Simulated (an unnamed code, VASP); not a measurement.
# Cross-check of SnAs between VASP and the unnamed code

Wanted: the spread between two codes on one cell, functional and k mesh. The cell is taken from a series of runs on this material, whose earlier steps may have relaxed, scaled, displaced or heated it; both programs get it as it stands.

Program: the unnamed code. Level of theory: plane waves, with VASP 6.6.1 beside it; LDA. Results are calculated unless marked as measured.

## (1) Starting point

The structure is cubic, space group Fm-3m (No. 225). Conventional cell: a = 5.669 Å, b = 5.669 Å, c = 5.669 Å, α = 90.00°, β = 90.00°, γ = 90.00°. Nearest to Sn lie 6 As at 2.83 Å. Nearest to As lie 6 Sn at 2.83 Å. Farther neighbours are not listed.

As a file:

```cif
data_structure
_symmetry_space_group_name_H-M 'P 1'
_symmetry_Int_Tables_number 1
_cell_length_a 4.0085
_cell_length_b 4.0085
_cell_length_c 4.0085
_cell_angle_alpha 60.000
_cell_angle_beta 60.000
_cell_angle_gamma 60.000
_cell_volume 45.54
loop_
_atom_site_label
_atom_site_type_symbol
_atom_site_fract_x
_atom_site_fract_y
_atom_site_fract_z
_atom_site_occupancy
Sn1 Sn 0.00000 0.00000 0.00000 1
As2 As 0.50000 0.50000 0.50000 1
```

## (2) VASP: relaxation of cell and atoms, LDA

The relaxed volume is the usual yardstick between codes: in a stiff, nearly cubic crystal its relative difference is about their pressure difference at one cell divided by the bulk modulus.

Lines of VASP's logs that name or quote its potential files are left out.

File INCAR:

```
SYSTEM = SnAs
PREC = Accurate
ENCUT = 500
EDIFF = 1E-07
NELM = 120
ISMEAR = 1
SIGMA = 0.15
LREAL = .FALSE.
ALGO = Normal
GGA = PW92
NBANDS = 15
LORBIT = 11
LWAVE = .FALSE.
LCHARG = .FALSE.
ISIF = 3
IBRION = 2
NSW = 80
EDIFFG = -0.005
LASPH = .TRUE.
GGA_COMPAT = .FALSE.
NELMIN = 4
KPAR = 2
```

File POSCAR:

```
SnAs
1.0
    0.0000000000      2.8344370000      2.8344370000
    2.8344370000      0.0000000000      2.8344370000
    2.8344370000      2.8344370000      0.0000000000
Sn As
1 1
Direct
    0.0000000000      0.0000000000      0.0000000000
    0.5000000000      0.5000000000      0.5000000000
```

File KPOINTS:

```
Automatic mesh
0
Gamma
12 12 12
0 0 0
```

Potentials, in the order of the species: Sn_d and As (LDA family, release 64).

Launch:

```console
> mpirun -np 2 vasp_std
```

Numbers of over 12 decimals in the logs are rounded to 6 here.

Log:

```text
[banner, memory and clock lines left out]
running    2 mpi-ranks, on    1 nodes
 distrk:  each k-point on    1 cores,    2 groups
 distr:  one band on    1 cores,    1 groups

 POSCAR found type information on POSCAR SnAs
 POSCAR found :  2 types and       2 ions
|                                                                             |
|               ----> ADVICE to this user running VASP <----                  |
|                                                                             |
|     You enforced a specific xc type in the INCAR file but a different       |
|     [... a line on the potential file left out ...]
|     I HOPE YOU KNOW WHAT YOU ARE DOING!                                     |
|                                                                             |

 LDA part: xc-table for (Slater(with rela. corr.)+PW92), standard interpolation
 POSCAR, INCAR and KPOINTS ok, starting setup
 FFT: planning ... GRIDC
 FFT: planning ... GRID_SOFT
 FFT: planning ... GRID
 WAVECAR not read
 entering main loop
       N       E                     dE             d eps       ncg     rms          rms(c)
DAV:   1     0.116066107547E+03    0.11607E+03   -0.90530E+03  2196   0.153E+03
DAV:   2    -0.410891206991E+00   -0.11648E+03   -0.11327E+03  2244   0.369E+02
DAV:   3    -0.996721778467E+01   -0.95563E+01   -0.93435E+01  2881   0.905E+01
DAV:   4    -0.101816748766E+02   -0.21446E+00   -0.21433E+00  2370   0.147E+01
DAV:   5    -0.101887989115E+02   -0.71240E-02   -0.71239E-02  3152   0.257E+00    0.295E+00
DAV:   6    -0.100767038918E+02    0.11210E+00   -0.19844E-01  3266   0.450E+00    0.175E+00
DAV:   7    -0.100644425769E+02    0.12261E-01   -0.47905E-02  2933   0.156E+00    0.565E-01
DAV:   8    -0.100626878265E+02    0.17548E-02   -0.42445E-03  2714   0.745E-01    0.719E-02
DAV:   9    -0.100626339101E+02    0.53916E-04   -0.35610E-04  2899   0.221E-01    0.630E-02
DAV:  10    -0.100626342774E+02   -0.36723E-06   -0.26318E-05  2602   0.380E-02    0.345E-02
DAV:  11    -0.100626329500E+02    0.13274E-05   -0.64807E-06  3250   0.229E-02    0.964E-03
DAV:  12    -0.100626330059E+02   -0.55920E-07   -0.12542E-06  2860   0.139E-02    0.320E-03
DAV:  13    -0.100626329986E+02    0.72750E-08   -0.33007E-08  1577   0.189E-03
   1 F= -.10062633E+02 E0= -.10062816E+02  d E =-.100626E+02
 curvature:   0.00 expect dE= 0.000E+00 dE for cont linesearch  0.000E+00
 trial: gam= 0.00000 g(F)=  0.294E-60 g(S)=  0.966E-04 ort = 0.000E+00 (trialstep = 0.100E+01)
 search vector abs. value=  0.966E-04
 bond charge predicted
       N       E                     dE             d eps       ncg     rms          rms(c)
DAV:   1    -0.100637632000E+02   -0.11302E-02   -0.23577E-02  2720   0.266E+00    0.181E-01
DAV:   2    -0.100628861839E+02    0.87702E-03   -0.14316E-03  2720   0.705E-01    0.807E-02
DAV:   3    -0.100626714236E+02    0.21476E-03   -0.59553E-04  2801   0.419E-01    0.116E-02
DAV:   4    -0.100626660327E+02    0.53910E-05   -0.24420E-05  2447   0.555E-02    0.564E-03
DAV:   5    -0.100626635525E+02    0.24802E-05   -0.16249E-06  3373   0.127E-02    0.149E-03
DAV:   6    -0.100626634223E+02    0.13019E-06   -0.29062E-07  2223   0.895E-03    0.620E-04
DAV:   7    -0.100626634159E+02    0.63828E-08   -0.15488E-08  1339   0.137E-03
   2 F= -.10062663E+02 E0= -.10062849E+02  d E =-.304173E-04
 trial-energy change:   -0.000030  1 .order   -0.000026   -0.000097    0.000045
 step:   0.7213(harm=  0.6806)  dis= 0.00000  next Energy=   -10.062670 (dE=-0.366E-04)
 bond charge predicted
       N       E                     dE             d eps       ncg     rms          rms(c)
DAV:   1    -0.100627560023E+02   -0.92580E-04   -0.18229E-03  2713   0.736E-01    0.505E-02
DAV:   2    -0.100626877714E+02    0.68231E-04   -0.11165E-04  2713   0.197E-01    0.225E-02
DAV:   3    -0.100626711109E+02    0.16661E-04   -0.45997E-05  2752   0.117E-01    0.326E-03
DAV:   4    -0.100626706893E+02    0.42160E-06   -0.18904E-06  2447   0.154E-02    0.158E-03
DAV:   5    -0.100626704935E+02    0.19579E-06   -0.99557E-08  1458   0.353E-03    0.351E-04
DAV:   6    -0.100626704847E+02    0.87730E-08   -0.36475E-08  1206   0.281E-03
   3 F= -.10062670E+02 E0= -.10062855E+02  d E =-.374861E-04
 curvature:  -0.33 expect dE=-0.853E-07 dE for cont linesearch -0.853E-07
 trial: gam= 0.00000 g(F)=  0.364E-60 g(S)=  0.255E-06 ort =-0.496E-05 (trialstep = 0.944E+00)
 search vector abs. value=  0.255E-06
 reached required accuracy - stopping structural energy minimisation
```

Parts of OUTCAR (step 2):

```text
ion  position               nearest neighbor table
   1  0.000  0.000  0.000-   2 2.83   2 2.83   2 2.83   2 2.83   2 2.83   2 2.83
   2  0.500  0.500  0.500-   1 2.83   1 2.83   1 2.83   1 2.83   1 2.83   1 2.83

  LATTYP: Found a face centered cubic cell.
 ALAT       =     5.6688740000

 Subroutine GETGRP returns: Found 48 space group operations
 (whereof 48 operations were pure point group operations)

The static configuration has the point symmetry O_h .

 Found     72 irreducible k-points:

   k-points           NKPTS =     72   k-points in BZ     NKDIM =     72   number of bands    NBANDS=     15

   dimension x,y,z NGX =    30 NGY =   30 NGZ =   30
   dimension x,y,z NGXF=    60 NGYF=   60 NGZF=   60

   ENCUT  =  500.0 eV  36.75 Ry    6.06 a.u.   7.31  7.31  7.31*2*pi/ulx,y,z

   NELECT =      19.0000    total number of electrons

 k-points in reciprocal lattice and weights: Automatic mesh
   0.00000000  0.00000000  0.00000000       0.001
   0.08333333  0.00000000  0.00000000       0.005
   0.16666667  0.00000000  0.00000000       0.005
   0.25000000  0.00000000  0.00000000       0.005
   0.33333333  0.00000000  0.00000000       0.005
   0.41666667  0.00000000  0.00000000       0.005
   0.50000000  0.00000000  0.00000000       0.002
   0.08333333  0.08333333  0.00000000       0.003
   0.16666667  0.08333333  0.00000000       0.014
[...]
-0.33333333  0.50000000  0.16666667       0.007
  -0.25000000  0.50000000  0.25000000       0.003

 average (electrostatic) potential at core
       1 -99.6058       2 -50.7257

 E-fermi :   7.2879

 k-point     1 :       0.0000    0.0000    0.0000
  band No.  band energies     occupation
    ...
      6      -6.1620      2.00000
      7       4.6407      2.00000
      8       6.1138      2.00000
      9       6.1138      2.00000
     10       6.1138      2.00000
     11      12.7646      0.00000
     12      12.7646      0.00000
     13      12.7646      0.00000
     14      13.3260      0.00000
     15      13.3260      0.00000

 k-point     2 :       0.0833    0.0000    0.0000
  band No.  band energies     occupation
    ...
      6      -6.0764      2.00000
      7       3.8675      2.00000
      8       6.1236      2.00000
      9       6.1236      2.00000
     10       6.7197      2.00000
     11      12.2092      0.00000
     12      12.2164      0.00000
     13      12.2164      0.00000
     14      13.3337      0.00000
     15      13.5443      0.00000

 k-point     3 :       0.1667    0.0000    0.0000
  band No.  band energies     occupation
    ...
      5     -14.2385      2.00000
      6      -5.8222      2.00000
      7       2.5877      2.00000
      8       6.1611      2.00000
      9       6.1611      2.00000
     10       7.4743     -0.07082
     11      11.2250      0.00000
     12      11.2250      0.00000
     13      11.3962      0.00000
     14      13.3751      0.00000
    ...

  Total       -0.0018765     -0.0018765     -0.0018765      0.0000000      0.0000000     -0.0000000
  in kB       -0.0658867     -0.0658867     -0.0658867      0.0000000      0.0000000     -0.0000000
  external PRESSURE =      -0.0658867 kB  Pullay stress =       0.0000000 kB

  energy-cutoff  :      500.00
  volume of cell :       45.63
      direct lattice vectors                 reciprocal lattice vectors
    -0.000000000  2.836238592  2.836238592    -0.176289823  0.176289823  0.176289823
     2.836238592 -0.000000000  2.836238592     0.176289823 -0.176289823  0.176289823
     2.836238592  2.836238592 -0.000000000     0.176289823  0.176289823 -0.176289823

 POSITION                                       TOTAL-FORCE (eV/Angst)
 -----------------------------------------------------------------------------------
      0.00000      0.00000      0.00000        -0.000000      0.000000      0.000000
      2.83624      2.83624      2.83624         0.000000     -0.000000     -0.000000
 -----------------------------------------------------------------------------------
    total drift:                               -0.000000      0.000000      0.000000

  FREE ENERGIE OF THE ION-ELECTRON SYSTEM (eV)
  ---------------------------------------------------
  free  energy   TOTEN  =       -10.0626704847 eV

  energy  without entropy=      -10.0632247411  energy(sigma->0) =      -10.06285524

 reached required accuracy - stopping structural energy minimisation

 total charge
# of ion       s       p       d       tot
------------------------------------------
    1        1.240   0.980  10.018  12.238
    2        1.273   1.464   0.036   2.772
--------------------------------------------------
tot          2.512   2.444  10.054  15.010

[... 3 further parts left out ...]
```

## (3) the unnamed code: relaxation of cell and atoms, LDA

The unnamed code runs on its default PAW (the set named soft_2) files.

The same cell, functional (in two slightly different forms), mesh and smearing now go to the unnamed code, which takes its cutoff from its data sets.

File input.yaml:

```yaml
crystal:
  lattice:
    - [0.0, 2.834436518, 2.834436518]
    - [2.834436518, 0.0, 2.834436518]
    - [2.834436518, 2.834436518, 0.0]
  atoms:
    - { symbol: Sn, position: [0.0, 0.0, 0.0] }
    - { symbol: As, position: [0.5, 0.5, 0.5] }
kpoints:
  mp_grid: { grid: [12, 12, 12] }
hamiltonian:
  xc: lda
scf:
  occupations: { method: methfessel_paxton, width: 0.15 }
output:
  forces: true
  stress: true
  eigenvalues: true
relax:
  adjacent_minimum: "off"
  f_tol: 0.001
  max_steps: 60
  cell: { stress_tol: 0.01 }
```

Launch:

```console
> dft run input.yaml --threads 4 --pin off --max-ram 7168MiB --backend cpu --events-out ev --progress --plain --runs-dir out
```

Log:

```text
Engine: dft, aarch64-unknown-linux-gnu
Pseudopotentials: kind: paw
Pseudopotential: Sn, paw, valence charge 14, recommended cutoff 420 eV (normal), Sn.paw
Pseudopotential: As, paw, valence charge 15, recommended cutoff 420 eV (normal), As.paw
Functional definition: SPW92
  exchange = slater_x
  correlation = pw_c
Crystal: 2 atoms, lattice volume = 45.544 Å³
Basis set: ecut = 420 eV, 893 PW (Γ)
Bands: 19, of which v1, the nominal top of the filled ones, is band 15 counted from 1 (14 counted from 0)
Symmetry: 48 space group operations
Space group: Fm-3m (ITA 225), of the structure as read, at distance tolerance 3.6e-5 Å
k-points: 72 of 1728
Non-local potential: Sn, projectors of the file, l = 0: 2, l = 1: 2, l = 2: 2, l = 3: 2
Non-local potential: As, projectors of the file, l = 0: 2, l = 1: 2, l = 2: 3, l = 3: 1
PAW form: soft (Blöchl's): semilocal exchange-correlation on the pseudo side does not see the compensation charge
PAW frozen core: Sn, regenerated for the run's functional, and the local potential with it (the file was generated under x = pbe(κ = 0.804, μ = 0.219515), c = pbe(β = 0.066725))
PAW frozen core: As, regenerated for the run's functional, and the local potential with it (the file was generated under x = pbe(κ = 0.804, μ = 0.219515), c = pbe(β = 0.066725))
PAW one-centre angular grid: Sn, 590 points (default); XC on 64 Gauss nodes
PAW one-centre angular grid: As, 590 points (default); XC on 64 Gauss nodes
Initial density: superposition of atomic densities (neutral atoms: chi_scale 0, normalization atom), corrected by the library's trained network
Initial wavefunctions: pseudopotential atomic-orbital guess
Functional: x = slater, c = lda
SCF iter   1: F=—  HF=-10653.398145 eV  |F-HF|=—  |Δ(HF+E_count)|=         —  Δρ=5.93e-3  dr2=7.85e-3  ethr=1.77e-3  ⟨swp⟩=5.1  Hψ=6371  notcnv=0
preconditioner: auto → none  [insulator: Δε(μ)=0.129 eV  Ē_g=18.417 eV  σ=0.150 eV  W_gap=0.65  n_scr=14 (ndim 8)  ℏωp=24.0 eV  f_vac=0.000  D(μ)=0.35/eV (n_scr^D=0)  ε∞_Penn≈2.7]
SCF iter   2: F=—  HF=-10653.393535 eV  |F-HF|=—  |Δ(HF+E_count)|=   4.61e-3  S|Δr|=    0.00e0  Δρ=2.52e-3  dr2=1.32e-3  ethr=2.71e-5  ⟨swp⟩=2.4  Hψ=2937  notcnv=0
SCF iter   3: F=—  HF=-10653.393134 eV  |F-HF|=—  |Δ(HF+E_count)|=   4.02e-4  S|Δr|=    0.00e0  Δρ=3.80e-4  dr2=1.03e-4  ethr=4.55e-6  ⟨swp⟩=2.0  Hψ=1723  notcnv=0
SCF iter   4: F=—  HF=-10653.393087 eV  |F-HF|=—  |Δ(HF+E_count)|=   4.69e-5  S|Δr|=    0.00e0  Δρ=1.36e-4  dr2=5.10e-6  ethr=3.54e-7  ⟨swp⟩=2.0  Hψ=2400  notcnv=0
SCF iter   5: F=—  HF=-10653.393086 eV  |F-HF|=—  |Δ(HF+E_count)|=   1.13e-6  S|Δr|=    0.00e0  Δρ=3.27e-5  dr2=2.90e-7  ethr=1.76e-8  ⟨swp⟩=2.9  Hψ=2096  notcnv=0
SCF iter   6: F=-10653.393085 eV  HF=-10653.393085 eV  |F-HF|=2.10e-9  |Δ(HF+E_count)|=   5.72e-8  S|Δr|=    0.00e0  Δρ=6.87e-6  dr2=1.06e-8  ethr=3.45e-10  ⟨swp⟩=5.8  Hψ=6104  notcnv=0
SCF 1 converged in 6 iterations: F = -10653.393085 eV  dr2 = 1.06e-8
  greatest PAW one-centre occupation: 0.999 electrons in one spin orbital (limit 2), on the As atom at site 1 (counted from 0), in its partial waves of l = 2
relax step   1: F+E_penalty+E_count = -10653.39308547 eV  Δ(F+E_penalty+E_count) = +0.000e0 eV  max|allowed force component| = 3.205e-30 eV/Å  Δτ_max = 0.0000 Å  P = -0.017 GPa  Ω = 45.544 Å³  (6 SCF iters, dr2 threshold 1.00e-7 eV, accepted)
[...]
relax step   2: F+E_penalty+E_count = -10653.39309072 eV  Δ(F+E_penalty+E_count) = -5.249e-6 eV  max|allowed force component| = 6.409e-31 eV/Å  Δτ_max = 0.0000 Å  P = +0.018 GPa  Ω = 45.523 Å³  energy of the carried Pulay correction = +5.284e-6 eV  (4 SCF iters, dr2 threshold 7.62e-10 eV, rejected (line search))
[...]
relax step   3: F+E_penalty+E_count = -10653.39308863 eV  Δ(F+E_penalty+E_count) = -3.160e-6 eV  max|allowed force component| = 2.991e-30 eV/Å  Δτ_max = 0.0000 Å  P = +0.000 GPa  Ω = 45.534 Å³  energy of the carried Pulay correction = +2.600e-6 eV  (5 SCF iters, accepted)
[...]
relax step   4: F+E_penalty+E_count = -10653.39308243 eV  Δ(F+E_penalty+E_count) = +6.202e-6 eV  max|allowed force component| = 5.423e-30 eV/Å  Δτ_max = 0.0000 Å  P = +0.000 GPa  Ω = 45.534 Å³  stress off target by 8.29e-5 GPa  SCF on the basis re-selected at this cell (its energy is not comparable with the rows above)  (4 SCF iters)
basis re-selected at this cell: Δ(F+E_penalty+E_count) = +6.202e-6 eV, ΔP = +0.000 GPa vs the last step (what re-selecting the basis moved, of the pressure what is left beyond the Pulay correction that the steps carried, after the strain that the cell walked since its last selection, with what the two solves' SCF thresholds leave and, on support functions, any second-order correction that the steps lacked; it is no m [...]
SCF converged after 4 iterations
Stability not checked: this state was not tested for a lower state beside it, because cold or Methfessel-Paxton smearing, or corrected tetrahedra, fill the levels in a way that the test cannot read (fill_not_monotonic; see scf.lower_state_search)
Free energy (F): -10653.393082 eV
Harris-Foulkes:  -10653.393082 eV  (|F-HF|=0.00e0)
Internal energy: -10653.393624 eV  (E = F + TS)
E sigma→0 (E₀):  -10653.393218 eV
Entropy (-TS):   0.000542 eV (0.271 meV/atom)
Fermi energy:    11.269240 eV
--- Per-component energies (eV) ---
  E_band       = -295.117676
  E_kinetic    = 292.727702
  E_local      = -2442.659543  (includes V_loc(G=0)·N_el)
  E_nonlocal   = -693.273179
  E_hartree    = 1427.748032
  E_xc         = -458.989062
  E_vxc        = -179.480709  (∫ρ·V_xc dr)
  E_paw        = -5748.419070  (= ΣΔE_a)
  E_vpaw       = -127.928017  (= ΣTr[D̂ρ^β])
  E_aug_tail   = 0.000007  (compensation charges beyond the density's cutoff)
  E_ewald      = -3033.028639
  E_core_change = 2.500128  (= ΣΔE_core)
  E_smearing   = 0.000542  (= −TS)
  E_closure    = 0.000000  (closes the sum)
  Σ components = -10653.393082   (vs F -10653.393082, Δ=0.00e0)
--- Forces (eV/Å), atoms counted from 1 ---
  atom   1  Sn     0.00000000    -0.00000000     0.00000000
  atom   2  As     0.00000000    -0.00000000     0.00000000
  max |Σ_I F_I| component: 1.23e-29 eV/Å
--- Stress (GPa, compression-positive) ---
        0.000083      -0.000000      -0.000000
       -0.000000       0.000083      -0.000000
       -0.000000      -0.000000       0.000083
  P = ⅓ Tr σ = 0.0001 GPa (0.001 kbar)
--- Band table (eV; the first three rows and the last of 72) ---
  k-point 0: bands = [... 11 lower, 8.5829, 10.0995, 10.0995, 10.0995, 16.7610, 16.7610, 16.7610, 17.3373]
  k-point 1: bands = [... 11 lower, 7.8204, 10.1092, 10.1092, 10.6950, 16.2051, 16.2142, 16.2142, 17.3394]
  k-point 2: bands = [... 11 lower, 6.5456, 10.1469, 10.1469, 11.4459, 15.2222, 15.2222, 15.3865, 17.3782]
  k-point 71: bands = [... 11 lower, 3.9975, 6.2574, 6.2574, 12.1705, 13.4078, 17.2705, 17.2705, 20.2197]
--- Relaxed structure (3 steps of the walk, 2 accepted, 1 SCFs on fresh bases) ---
  F+E_penalty+E_count = -10653.39308243 eV   max|allowed force component| = 5.423e-30 eV/Å   (the final SCF, on the basis selected at the relaxed cell)
  cell:  # Å, volume = 45.5336 Å³
    - [0, 2.834224, 2.834224]
    - [2.834224, 0, 2.834224]
    - [2.834224, 2.834224, 0]
  atoms:
    - { symbol: Sn, position: [0, 0, 0] }
    - { symbol: As, position: [0.5, 0.5, 0.5] }
```

It took 3.1 s on 4 threads of Arm Neoverse V2, shared host; peak memory 0.39 GiB.

In the SCF lines HF is the Harris–Foulkes energy and dr2 the Hartree energy of the density residual, in eV; the loop may stop once dr2 is under the threshold and the program's other checks hold. Hψ counts applications of the Hamiltonian.

## (4) Comparison

Known differences besides the potentials themselves: the data sets hold 29 valence electrons in the unnamed code (on its default PAW (the set named soft_2) files) and 19 in VASP; the cutoff is 420 eV in the unnamed code and 500 eV in VASP; VASP's log shows a relativistic correction to its local exchange, the unnamed code's none; the unnamed code adds a Pulay correction to the stress that steers its cell, VASP none. Total energies have different zeros and are not compared.

The two programs side by side:

| quantity | unnamed code | VASP | difference |
| --- | --- | --- | --- |
| volume (Å³) | 45.53 | 45.63 | -0.21 % |
| edge a after relaxation, in the typed setting (Å) | 4.008 | 4.011 | -0.07 % |

(Continued in part 2 of 2.)

[Lines on the potential files, build, host, timing and source positions are cut from VASP's logs without a mark.]

[Logs are printed without paths, hosts, clocks, repeated set-up lines and the standing remarks that a program may print on its own settings, such as how far it seeks lower states.]

[Hosts, paths, dates, database ids (printed as entryN), source tags and the programs' standing remarks are cut or masked in the printed files.]

[VASP runs that did not converge can be left out without a line of their own.]
